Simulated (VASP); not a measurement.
# Lattice vibrations of NbC (Niobocarbide)

How does the lattice of NbC (Niobocarbide) vibrate? The start is a cell from a database of measured crystal structures.

Main program and level: VASP 6.6.1; LDA; plane waves and PAW (Nb_pv, C).

### Step 1. Starting point

Symmetry: Fm-3m, No. 225, cubic system. Conventional cell: a = 4.469 Å, b = 4.469 Å, c = 4.469 Å, α = 90.00°, β = 90.00°, γ = 90.00°. Nb has 6 C at 2.23 Å nearest. Nearest to C lie 6 Nb at 2.23 Å. Farther neighbours are not listed.

Structure file:

```cif
data_structure
_symmetry_space_group_name_H-M 'Fm-3m'
_symmetry_Int_Tables_number 225
_cell_length_a 4.4691
_cell_length_b 4.4691
_cell_length_c 4.4691
_cell_angle_alpha 90.000
_cell_angle_beta 90.000
_cell_angle_gamma 90.000
_cell_volume 89.26
loop_
_atom_site_label
_atom_site_type_symbol
_atom_site_symmetry_multiplicity
_atom_site_Wyckoff_symbol
_atom_site_fract_x
_atom_site_fract_y
_atom_site_fract_z
_atom_site_occupancy
Nb1 Nb 4 a 0.00000 0.00000 0.00000 1
C1 C 4 b 0.50000 0.00000 0.00000 1
```

### Step 2. Relax the host

The later steps need the crystal at this functional's own lattice; a raised cutoff keeps the stress reliable while the cell changes.

Contents of INCAR:

```
SYSTEM = NbC
PREC = Accurate
ENCUT = 520
EDIFF = 1E-06
NELM = 120
ISMEAR = 0
SIGMA = 0.05
LREAL = .FALSE.
ALGO = Normal
GGA = CA
NBANDS = 13
LORBIT = 11
LWAVE = .FALSE.
LCHARG = .FALSE.
KPAR = 4
IBRION = 2
NSW = 40
ISIF = 3
EDIFFG = -0.02
POTIM = 0.4
```

Contents of POSCAR:

```
NbC
1.0
    0.0000000000      2.2345500000      2.2345500000
    2.2345500000      0.0000000000      2.2345500000
    2.2345500000      2.2345500000      0.0000000000
Nb C
1 1
Direct
    0.0000000000      0.0000000000      0.0000000000
    0.5000000000      0.5000000000      0.5000000000
```

Contents of KPOINTS:

```
Automatic mesh
0
Gamma
7 7 7
0 0 0
```

The projector-augmented-wave data sets are Nb_pv and C (LDA family, release 64).

Command:

```console
$ mpirun -np 4 vasp_std
```

The program printed:

```text
[banner, memory and clock lines left out]
running    4 mpi-ranks, on    1 nodes
 distrk:  each k-point on    1 cores,    4 groups
 distr:  one band on    1 cores,    1 groups

 POSCAR found type information on POSCAR NbC
 POSCAR found :  2 types and       2 ions
 LDA part: xc-table for (Slater(with rela. corr.)+CA(PZ))
 , standard interpolation
 POSCAR, INCAR and KPOINTS ok, starting setup
 FFT: planning ... GRIDC
 FFT: planning ... GRID_SOFT
 FFT: planning ... GRID
 WAVECAR not read
 entering main loop
       N       E                     dE             d eps       ncg     rms          rms(c)
DAV:   1     0.955336375151E+02    0.95534E+02   -0.74027E+03   528   0.117E+03
DAV:   2    -0.199043009618E+02   -0.11544E+03   -0.10822E+03   530   0.362E+02
DAV:   3    -0.259438563755E+02   -0.60396E+01   -0.57997E+01   670   0.694E+01
DAV:   4    -0.261505215827E+02   -0.20667E+00   -0.20644E+00   555   0.126E+01
DAV:   5    -0.261553032862E+02   -0.47817E-02   -0.47813E-02   679   0.186E+00    0.319E+01
DAV:   6    -0.225291104650E+02    0.36262E+01   -0.11338E+01   806   0.381E+01    0.965E+00
DAV:   7    -0.223879237328E+02    0.14119E+00   -0.60722E-01   713   0.793E+00    0.812E+00
DAV:   8    -0.223486239518E+02    0.39300E-01   -0.12798E-01   758   0.362E+00    0.244E+00
DAV:   9    -0.223429859283E+02    0.56380E-02   -0.88754E-03   576   0.816E-01    0.319E-01
DAV:  10    -0.223427341673E+02    0.25176E-03   -0.96411E-04   777   0.352E-01    0.917E-02
DAV:  11    -0.223427267450E+02    0.74222E-05   -0.34388E-05   689   0.597E-02    0.135E-02
DAV:  12    -0.223427265621E+02    0.18292E-06   -0.58217E-07   390   0.811E-03
   1 F= -.22342727E+02 E0= -.22341599E+02  d E =-.223427E+02
 curvature:   0.00 expect dE= 0.000E+00 dE for cont linesearch  0.000E+00
 trial: gam= 0.00000 g(F)=  0.144E-60 g(S)=  0.143E-01 ort = 0.000E+00 (trialstep = 0.100E+01)
 search vector abs. value=  0.143E-01
 bond charge predicted
       N       E                     dE             d eps       ncg     rms          rms(c)
DAV:   1    -0.223971733614E+02   -0.54447E-01   -0.14414E+00   530   0.154E+01    0.388E+00
DAV:   2    -0.223489501192E+02    0.48223E-01   -0.72353E-02   782   0.428E+00    0.105E+00
DAV:   3    -0.223392153923E+02    0.97347E-02   -0.15585E-02   628   0.118E+00    0.255E-01
DAV:   4    -0.223379928615E+02    0.12225E-02   -0.34578E-03   805   0.826E-01    0.277E-01
DAV:   5    -0.223380284180E+02   -0.35557E-04   -0.18350E-04   555   0.137E-01    0.624E-02
DAV:   6    -0.223380051636E+02    0.23254E-04   -0.55858E-05   625   0.682E-02    0.505E-03
DAV:   7    -0.223380050453E+02    0.11821E-06   -0.38240E-06   560   0.183E-02
   2 F= -.22338005E+02 E0= -.22336873E+02  d E =0.472152E-02
 trial-energy change:    0.004722  1 .order    0.004907   -0.014291    0.024104
 step:   0.3790(harm=  0.3722)  dis= 0.00000  next Energy=   -22.345445 (dE=-0.272E-02)
 bond charge predicted
       N       E                     dE             d eps       ncg     rms          rms(c)
DAV:   1    -0.223686381096E+02   -0.30633E-01   -0.56802E-01   525   0.989E+00    0.241E+00
DAV:   2    -0.223496985699E+02    0.18940E-01   -0.30010E-02   782   0.275E+00    0.633E-01
DAV:   3    -0.223460195315E+02    0.36790E-02   -0.61321E-03   600   0.665E-01    0.217E-01
DAV:   4    -0.223454569050E+02    0.56263E-03   -0.18017E-03   800   0.596E-01    0.173E-01
DAV:   5    -0.223454820528E+02   -0.25148E-04   -0.71088E-05   576   0.800E-02    0.256E-02
DAV:   6    -0.223454655897E+02    0.16463E-04   -0.43650E-05   620   0.590E-02    0.364E-03
DAV:   7    -0.223454656748E+02   -0.85120E-07   -0.33232E-06   525   0.159E-02
   3 F= -.22345466E+02 E0= -.22344337E+02  d E =-.273911E-02
 curvature:  -0.19 expect dE=-0.863E-07 dE for cont linesearch -0.863E-07
 trial: gam=-0.00566 g(F)=  0.539E-65 g(S)=  0.464E-06 ort = 0.814E-04 (trialstep = 0.876E+00)
 search vector abs. value=  0.115E-09
 reached required accuracy - stopping structural energy minimisation
```

Run time: 5.6 s. Hardware: 4 MPI ranks of Intel Xeon Platinum 8488C (Sapphire Rapids), shared host; peak memory 0.53 GiB.

Lines that name or quote the potential files are left out of all logs, and their timing lines are given in words.

Parts of OUTCAR (step 2):

```text
ion  position               nearest neighbor table
   1  0.000  0.000  0.000-   2 2.23   2 2.23   2 2.23   2 2.23   2 2.23   2 2.23
   2  0.500  0.500  0.500-   1 2.23   1 2.23   1 2.23   1 2.23   1 2.23   1 2.23

  LATTYP: Found a face centered cubic cell.
 ALAT       =     4.4691000000

 Subroutine GETGRP returns: Found 48 space group operations
 (whereof 48 operations were pure point group operations)

The static configuration has the point symmetry O_h .

 Found     20 irreducible k-points:

   k-points           NKPTS =     20   k-points in BZ     NKDIM =     20   number of bands    NBANDS=     13

   dimension x,y,z NGX =    24 NGY =   24 NGZ =   24
   dimension x,y,z NGXF=    48 NGYF=   48 NGZF=   48

   ENCUT  =  520.0 eV  38.22 Ry    6.18 a.u.   5.88  5.88  5.88*2*pi/ulx,y,z

   NELECT =      15.0000    total number of electrons

 k-points in reciprocal lattice and weights: Automatic mesh
   0.00000000  0.00000000  0.00000000       0.003
   0.14285714  0.00000000  0.00000000       0.023
   0.28571429  0.00000000  0.00000000       0.023
   0.42857143  0.00000000  0.00000000       0.023
   0.14285714  0.14285714  0.00000000       0.017
   0.28571429  0.14285714  0.00000000       0.070
   0.42857143  0.14285714  0.00000000       0.070
  -0.42857143  0.14285714  0.00000000       0.070
  -0.28571429  0.14285714  0.00000000       0.070
[...]
-0.42857143  0.42857143  0.14285714       0.070
  -0.28571429  0.42857143  0.14285714       0.070

 average (electrostatic) potential at core
       1 -33.6427       2 -51.4962

 E-fermi :   7.7295

 k-point     1 :       0.0000    0.0000    0.0000
  band No.  band energies     occupation
    ...
      6       6.1811      2.00000
      7       6.1811      2.00000
      8       7.5406      2.00000
      9       7.5406      2.00000
     10       7.5406      2.00000
     11       7.8913      0.00000
     12       7.8913      0.00000
     13      15.4647      0.00000

 k-point     2 :       0.1429    0.0000    0.0000
  band No.  band energies     occupation
    ...
      5       4.6271      2.00000
      6       5.0560      2.00000
      7       5.0560      2.00000
      8       6.9021      2.00000
      9       6.9021      2.00000
     10       8.2280      0.00000
     11      10.6661      0.00000
     12      10.6661      0.00000
     13      16.2546      0.00000

 k-point     3 :       0.2857    0.0000    0.0000
  band No.  band energies     occupation
    ...
      3     -23.7918      2.00000
      4      -3.9501      2.00000
      5       2.3461      2.00000
      6       3.3675      2.00000
      7       3.3675      2.00000
      8       8.1337      0.00000
      9       8.1337      0.00000
     10       9.1388      0.00000
     11      13.7850      0.00000
     12      13.7850      0.00000
    ...

  Total       -0.0028296     -0.0028296     -0.0028296     -0.0000000      0.0000000     -0.0000000
  in kB       -0.2053921     -0.2053921     -0.2053921     -0.0000000      0.0000000     -0.0000000
  external PRESSURE =      -0.2053921 kB  Pullay stress =       0.0000000 kB

  energy-cutoff  :      520.00
  volume of cell :       22.07
      direct lattice vectors                 reciprocal lattice vectors
     0.000000000  2.226429949  2.226429949    -0.224574773  0.224574773  0.224574773
     2.226429949  0.000000000  2.226429949     0.224574773 -0.224574773  0.224574773
     2.226429949  2.226429949 -0.000000000     0.224574773  0.224574773 -0.224574773

 POSITION                                       TOTAL-FORCE (eV/Angst)
 -----------------------------------------------------------------------------------
      0.00000      0.00000      0.00000        -0.000000      0.000000     -0.000000
      2.22643      2.22643      2.22643         0.000000      0.000000      0.000000
 -----------------------------------------------------------------------------------
    total drift:                                0.000000     -0.000000     -0.000000

  FREE ENERGIE OF THE ION-ELECTRON SYSTEM (eV)
  ---------------------------------------------------
  free  energy   TOTEN  =       -22.3454656748 eV

  energy  without entropy=      -22.3432075092  energy(sigma->0) =      -22.34433659

 reached required accuracy - stopping structural energy minimisation

 total charge
# of ion       s       p       d       tot
------------------------------------------
    1        0.371   6.534   3.164  10.069
    2        0.870   1.550   0.000   2.420
--------------------------------------------------
tot          1.240   8.084   3.164  12.489

[... 3 further parts left out ...]
```

CONTCAR:

```
NbC
   1.00000000000000
     0.0000000000000000    2.2264299492051900    2.2264299492051900
     2.2264299492051900    0.0000000000000000    2.2264299492051900
     2.2264299492051900    2.2264299492051900   -0.0000000000000000
  Nb              C
     1     1
Direct
     0.0000000000000000    0.0000000000000000    0.0000000000000000
     0.5000000000000000    0.5000000000000000    0.5000000000000000
```

This run has no spin polarisation. Its electron count is odd, so without a moment it is a metal by construction. The k-mesh is coarse for a metal. The run keeps the 48 symmetry operations of its start, so it cannot find a distortion of lower symmetry.

Step by step:

```csv
step,energy less that of the first step (eV),largest force (eV/Å),pressure (GPa),volume (Å³)
1,0.0000,0.0000,-3.57,22.32
2,0.0047,0.0000,6.19,21.68
3,-0.0027,0.0000,-0.02,22.07
```

```csv
"conventional cell, symmetrised",before,after,change
a (Å),4.469,4.453,-0.4 %
b (Å),4.469,4.453,-0.4 %
c (Å),4.469,4.453,-0.4 %
volume (Å³/atom),11.16,11.04,-1.1 %
```

Final coordinates:

```
Nb C
1.0
     0.00000    2.22643    2.22643
     2.22643    0.00000    2.22643
     2.22643    2.22643    0.00000
Nb C
1 1
Direct
  0.00000 0.00000 0.00000
  0.50000 0.50000 0.50000
```

Numbers from this step:

- electronic cycles: 26
- electrons: 15
- free energy (TOTEN): -22.35 eV
- energy at zero smearing: -22.34 eV
- Fermi energy: 7.729 eV
- pressure: -0.02054 GPa
- labelled metallic, from the levels on this mesh: yes

The run ended after 3 ionic steps, 0.003 eV below its first step, once forces and stress met EDIFFG = -0.02.

### Step 3. Tight relaxation

Force constants are second derivatives, so residual forces and stress must first be far smaller than in an ordinary relaxation. Smearing, mesh and cutoff differ from the relaxation before, which can move the cell too.

Contents of INCAR:

```
SYSTEM = NbC
PREC = Accurate
ENCUT = 480
EDIFF = 1E-08
NELM = 120
ISMEAR = 1
SIGMA = 0.2
LREAL = .FALSE.
ALGO = Fast
GGA = CA
NBANDS = 13
LORBIT = 11
LWAVE = .FALSE.
LCHARG = .FALSE.
KPAR = 4
IBRION = 1
NSW = 30
ISIF = 3
EDIFFG = -0.002
POTIM = 0.4
```

Contents of POSCAR:

```
NbC
1.0
    0.0000000000      2.2264299492      2.2264299492
    2.2264299492      0.0000000000      2.2264299492
    2.2264299492      2.2264299492      0.0000000000
Nb C
1 1
Direct
    0.0000000000      0.0000000000      0.0000000000
    0.5000000000      0.5000000000      0.5000000000
```

Contents of KPOINTS:

```
Automatic mesh
0
Gamma
13 13 13
0 0 0
```

Command:

```console
$ mpirun -np 4 vasp_std
```

The program printed:

```text
[... set-up lines as in an earlier step ...]
 entering main loop
       N       E                     dE             d eps       ncg     rms          rms(c)
DAV:   1     0.926558083839E+02    0.92656E+02   -0.72610E+03  2224   0.109E+03
DAV:   2    -0.201765413222E+02   -0.11283E+03   -0.10631E+03  2239   0.357E+02
DAV:   3    -0.259820775003E+02   -0.58055E+01   -0.54883E+01  3012   0.660E+01
DAV:   4    -0.261640384662E+02   -0.18196E+00   -0.18176E+00  2278   0.115E+01
DAV:   5    -0.261675279369E+02   -0.34895E-02   -0.34891E-02  2851   0.159E+00    0.326E+01
RMM:   6    -0.225347995282E+02    0.36327E+01   -0.63468E+00  2447   0.190E+01    0.943E+00
RMM:   7    -0.223856830391E+02    0.14912E+00   -0.44558E-01  2262   0.743E+00    0.864E+00
RMM:   8    -0.223653106161E+02    0.20372E-01   -0.21209E-01  2347   0.379E+00    0.508E+00
RMM:   9    -0.223532565850E+02    0.12054E-01   -0.21090E-02  2260   0.181E+00    0.449E-01
RMM:  10    -0.223534670259E+02   -0.21044E-03   -0.66635E-03  2287   0.612E-01    0.285E-01
RMM:  11    -0.223545404884E+02   -0.10735E-02   -0.59984E-03  2213   0.913E-01    0.113E+00
RMM:  12    -0.223531070923E+02    0.14334E-02   -0.17309E-03  2264   0.555E-01    0.833E-02
RMM:  13    -0.223531232538E+02   -0.16161E-04   -0.20417E-04  2397   0.132E-01    0.121E-01
RMM:  14    -0.223531239889E+02   -0.73514E-06   -0.25579E-05  2339   0.586E-02    0.639E-02
RMM:  15    -0.223531254164E+02   -0.14275E-05   -0.63324E-06  2418   0.270E-02    0.431E-02
RMM:  16    -0.223531243983E+02    0.10181E-05   -0.19111E-06  2240   0.179E-02    0.145E-02
RMM:  17    -0.223531244113E+02   -0.13015E-07   -0.61673E-07  2463   0.895E-03    0.132E-02
RMM:  18    -0.223531244175E+02   -0.61914E-08   -0.66568E-08  2034   0.270E-03
   1 F= -.22353124E+02 E0= -.22352604E+02  d E =-.223531E+02
 BRION: g(F)=  0.106E-60 g(S)=  0.186E-04
 bond charge predicted
       N       E                     dE             d eps       ncg     rms          rms(c)
DAV:   1    -0.223531985090E+02   -0.74098E-04   -0.19005E-03  2313   0.563E-01    0.153E-01
RMM:   2    -0.223531298218E+02    0.68687E-04   -0.87814E-05  2273   0.104E-01    0.330E-02
RMM:   3    -0.223531178493E+02    0.11972E-04   -0.33886E-05  2270   0.470E-02    0.130E-02
RMM:   4    -0.223531159406E+02    0.19087E-05   -0.10998E-05  2313   0.306E-02    0.316E-03
RMM:   5    -0.223531160475E+02   -0.10688E-06   -0.12460E-06  2370   0.123E-02    0.111E-03
RMM:   6    -0.223531160773E+02   -0.29821E-07   -0.22555E-07  2384   0.516E-03    0.417E-04
RMM:   7    -0.223531160774E+02   -0.13438E-09   -0.34766E-08  1850   0.232E-03
   2 F= -.22353116E+02 E0= -.22352596E+02  d E =0.834009E-05
 BRION: g(F)=  0.473E-61 g(S)=  0.577E-04 retain N=  1 mean eig= 0.36
 eig:   0.362
 bond charge predicted
       N       E                     dE             d eps       ncg     rms          rms(c)
DAV:   1    -0.223531589128E+02   -0.42836E-04   -0.76835E-04  2599   0.359E-01    0.879E-02
RMM:   2    -0.223531324827E+02    0.26430E-04   -0.32425E-05  2255   0.640E-02    0.179E-02
RMM:   3    -0.223531277571E+02    0.47256E-05   -0.13677E-05  2250   0.296E-02    0.614E-03
RMM:   4    -0.223531269991E+02    0.75807E-06   -0.43181E-06  2300   0.188E-02    0.233E-03
RMM:   5    -0.223531270292E+02   -0.30163E-07   -0.49442E-07  2392   0.777E-03    0.913E-04
RMM:   6    -0.223531270372E+02   -0.79481E-08   -0.87835E-08  2181   0.313E-03
   3 F= -.22353127E+02 E0= -.22352607E+02  d E =-.109597E-04
 BRION: g(F)=  0.414E-60 g(S)=  0.205E-06 retain N=  1 mean eig= 0.39
 eig:   0.385
 reached required accuracy - stopping structural energy minimisation
```

The job ended after 12 s (4 MPI ranks; peak memory 0.56 GiB; 40 s of CPU time).

Parts of OUTCAR (step 3):

```text
  LATTYP: Found a face centered cubic cell.
 ALAT       =     4.4528598984

The static configuration has the point symmetry O_h .

 Found     84 irreducible k-points:

   k-points           NKPTS =     84   k-points in BZ     NKDIM =     84   number of bands    NBANDS=     13

   ENCUT  =  480.0 eV  35.28 Ry    5.94 a.u.   5.62  5.62  5.62*2*pi/ulx,y,z

   NELECT =      15.0000    total number of electrons

 E-fermi :   7.5608

 k-point     1 :       0.0000    0.0000    0.0000
  band No.  band energies     occupation
    ...
      6       6.1985      2.00000
      7       6.1985      2.00000
      8       7.5150      1.37661
      9       7.5150      1.37661
     10       7.5150      1.37661
     11       7.9104     -0.03302
     12       7.9104     -0.03302
     13      15.4572      0.00000

 k-point     2 :       0.0769    0.0000    0.0000
  band No.  band energies     occupation
    ...
      5       5.5913      2.00000
      6       5.9388      2.00000
      7       5.9388      2.00000
      8       6.7339      2.00000
      9       6.7339      2.00000
     10       7.8393     -0.06407
     11       9.2503     -0.00000
     12       9.2503     -0.00000
     13      15.7197      0.00000

  Total        0.0018802      0.0018802      0.0018802     -0.0000000      0.0000000      0.0000000
  in kB        0.1365297      0.1365297      0.1365297     -0.0000000      0.0000000      0.0000000
  external PRESSURE =       0.1365297 kB  Pullay stress =       0.0000000 kB

  energy-cutoff  :      480.00
  volume of cell :       22.06
      direct lattice vectors                 reciprocal lattice vectors
    -0.000000000  2.226150594  2.226150594    -0.224602954  0.224602954  0.224602954
     2.226150594 -0.000000000  2.226150594     0.224602954 -0.224602954  0.224602954
     2.226150594  2.226150594  0.000000000     0.224602954  0.224602954 -0.224602954

 POSITION                                       TOTAL-FORCE (eV/Angst)
 -----------------------------------------------------------------------------------
      0.00000     -0.00000     -0.00000        -0.000000     -0.000000      0.000000
      2.22615      2.22615      2.22615         0.000000      0.000000     -0.000000
 -----------------------------------------------------------------------------------
    total drift:                                0.000000     -0.000000     -0.000000

  FREE ENERGIE OF THE ION-ELECTRON SYSTEM (eV)
  ---------------------------------------------------
  free  energy   TOTEN  =       -22.3531270372 eV

  energy  without entropy=      -22.3515655145  energy(sigma->0) =      -22.35260653

 total charge
# of ion       s       p       d       tot
------------------------------------------
    1        0.371   6.530   3.178  10.079
    2        0.874   1.544   0.000   2.418
--------------------------------------------------
tot          1.245   8.074   3.178  12.497

[... 4 parts as in an earlier step ...]

[... 6 further parts left out ...]
```

Little changed from the start: no atom moved by 0.005 Å and no cell edge by 0.1 %.

Numbers from this step:

| Quantity | Value |
| --- | --- |
| electronic cycles | 31 |
| energy at zero smearing | -22.35 eV |
| Fermi energy | 7.561 eV |
| pressure | 0.01365 GPa |

The run ended after 3 ionic steps, 0.000 eV below its first step, once forces and stress met EDIFFG = -0.002.

(Continued in part 2 of 3.)

[Lines on the potential files, build, host, timing and source positions are cut from VASP's logs without a mark.]

[Logs are printed without paths, hosts, clocks, repeated set-up lines and the standing remarks that a program may print on its own settings, such as how far it seeks lower states.]

[Hosts, paths, dates, database ids (printed as entryN), source tags and the programs' standing remarks are cut or masked in the printed files.]

[Runs that stopped without an error message from VASP are left out.]
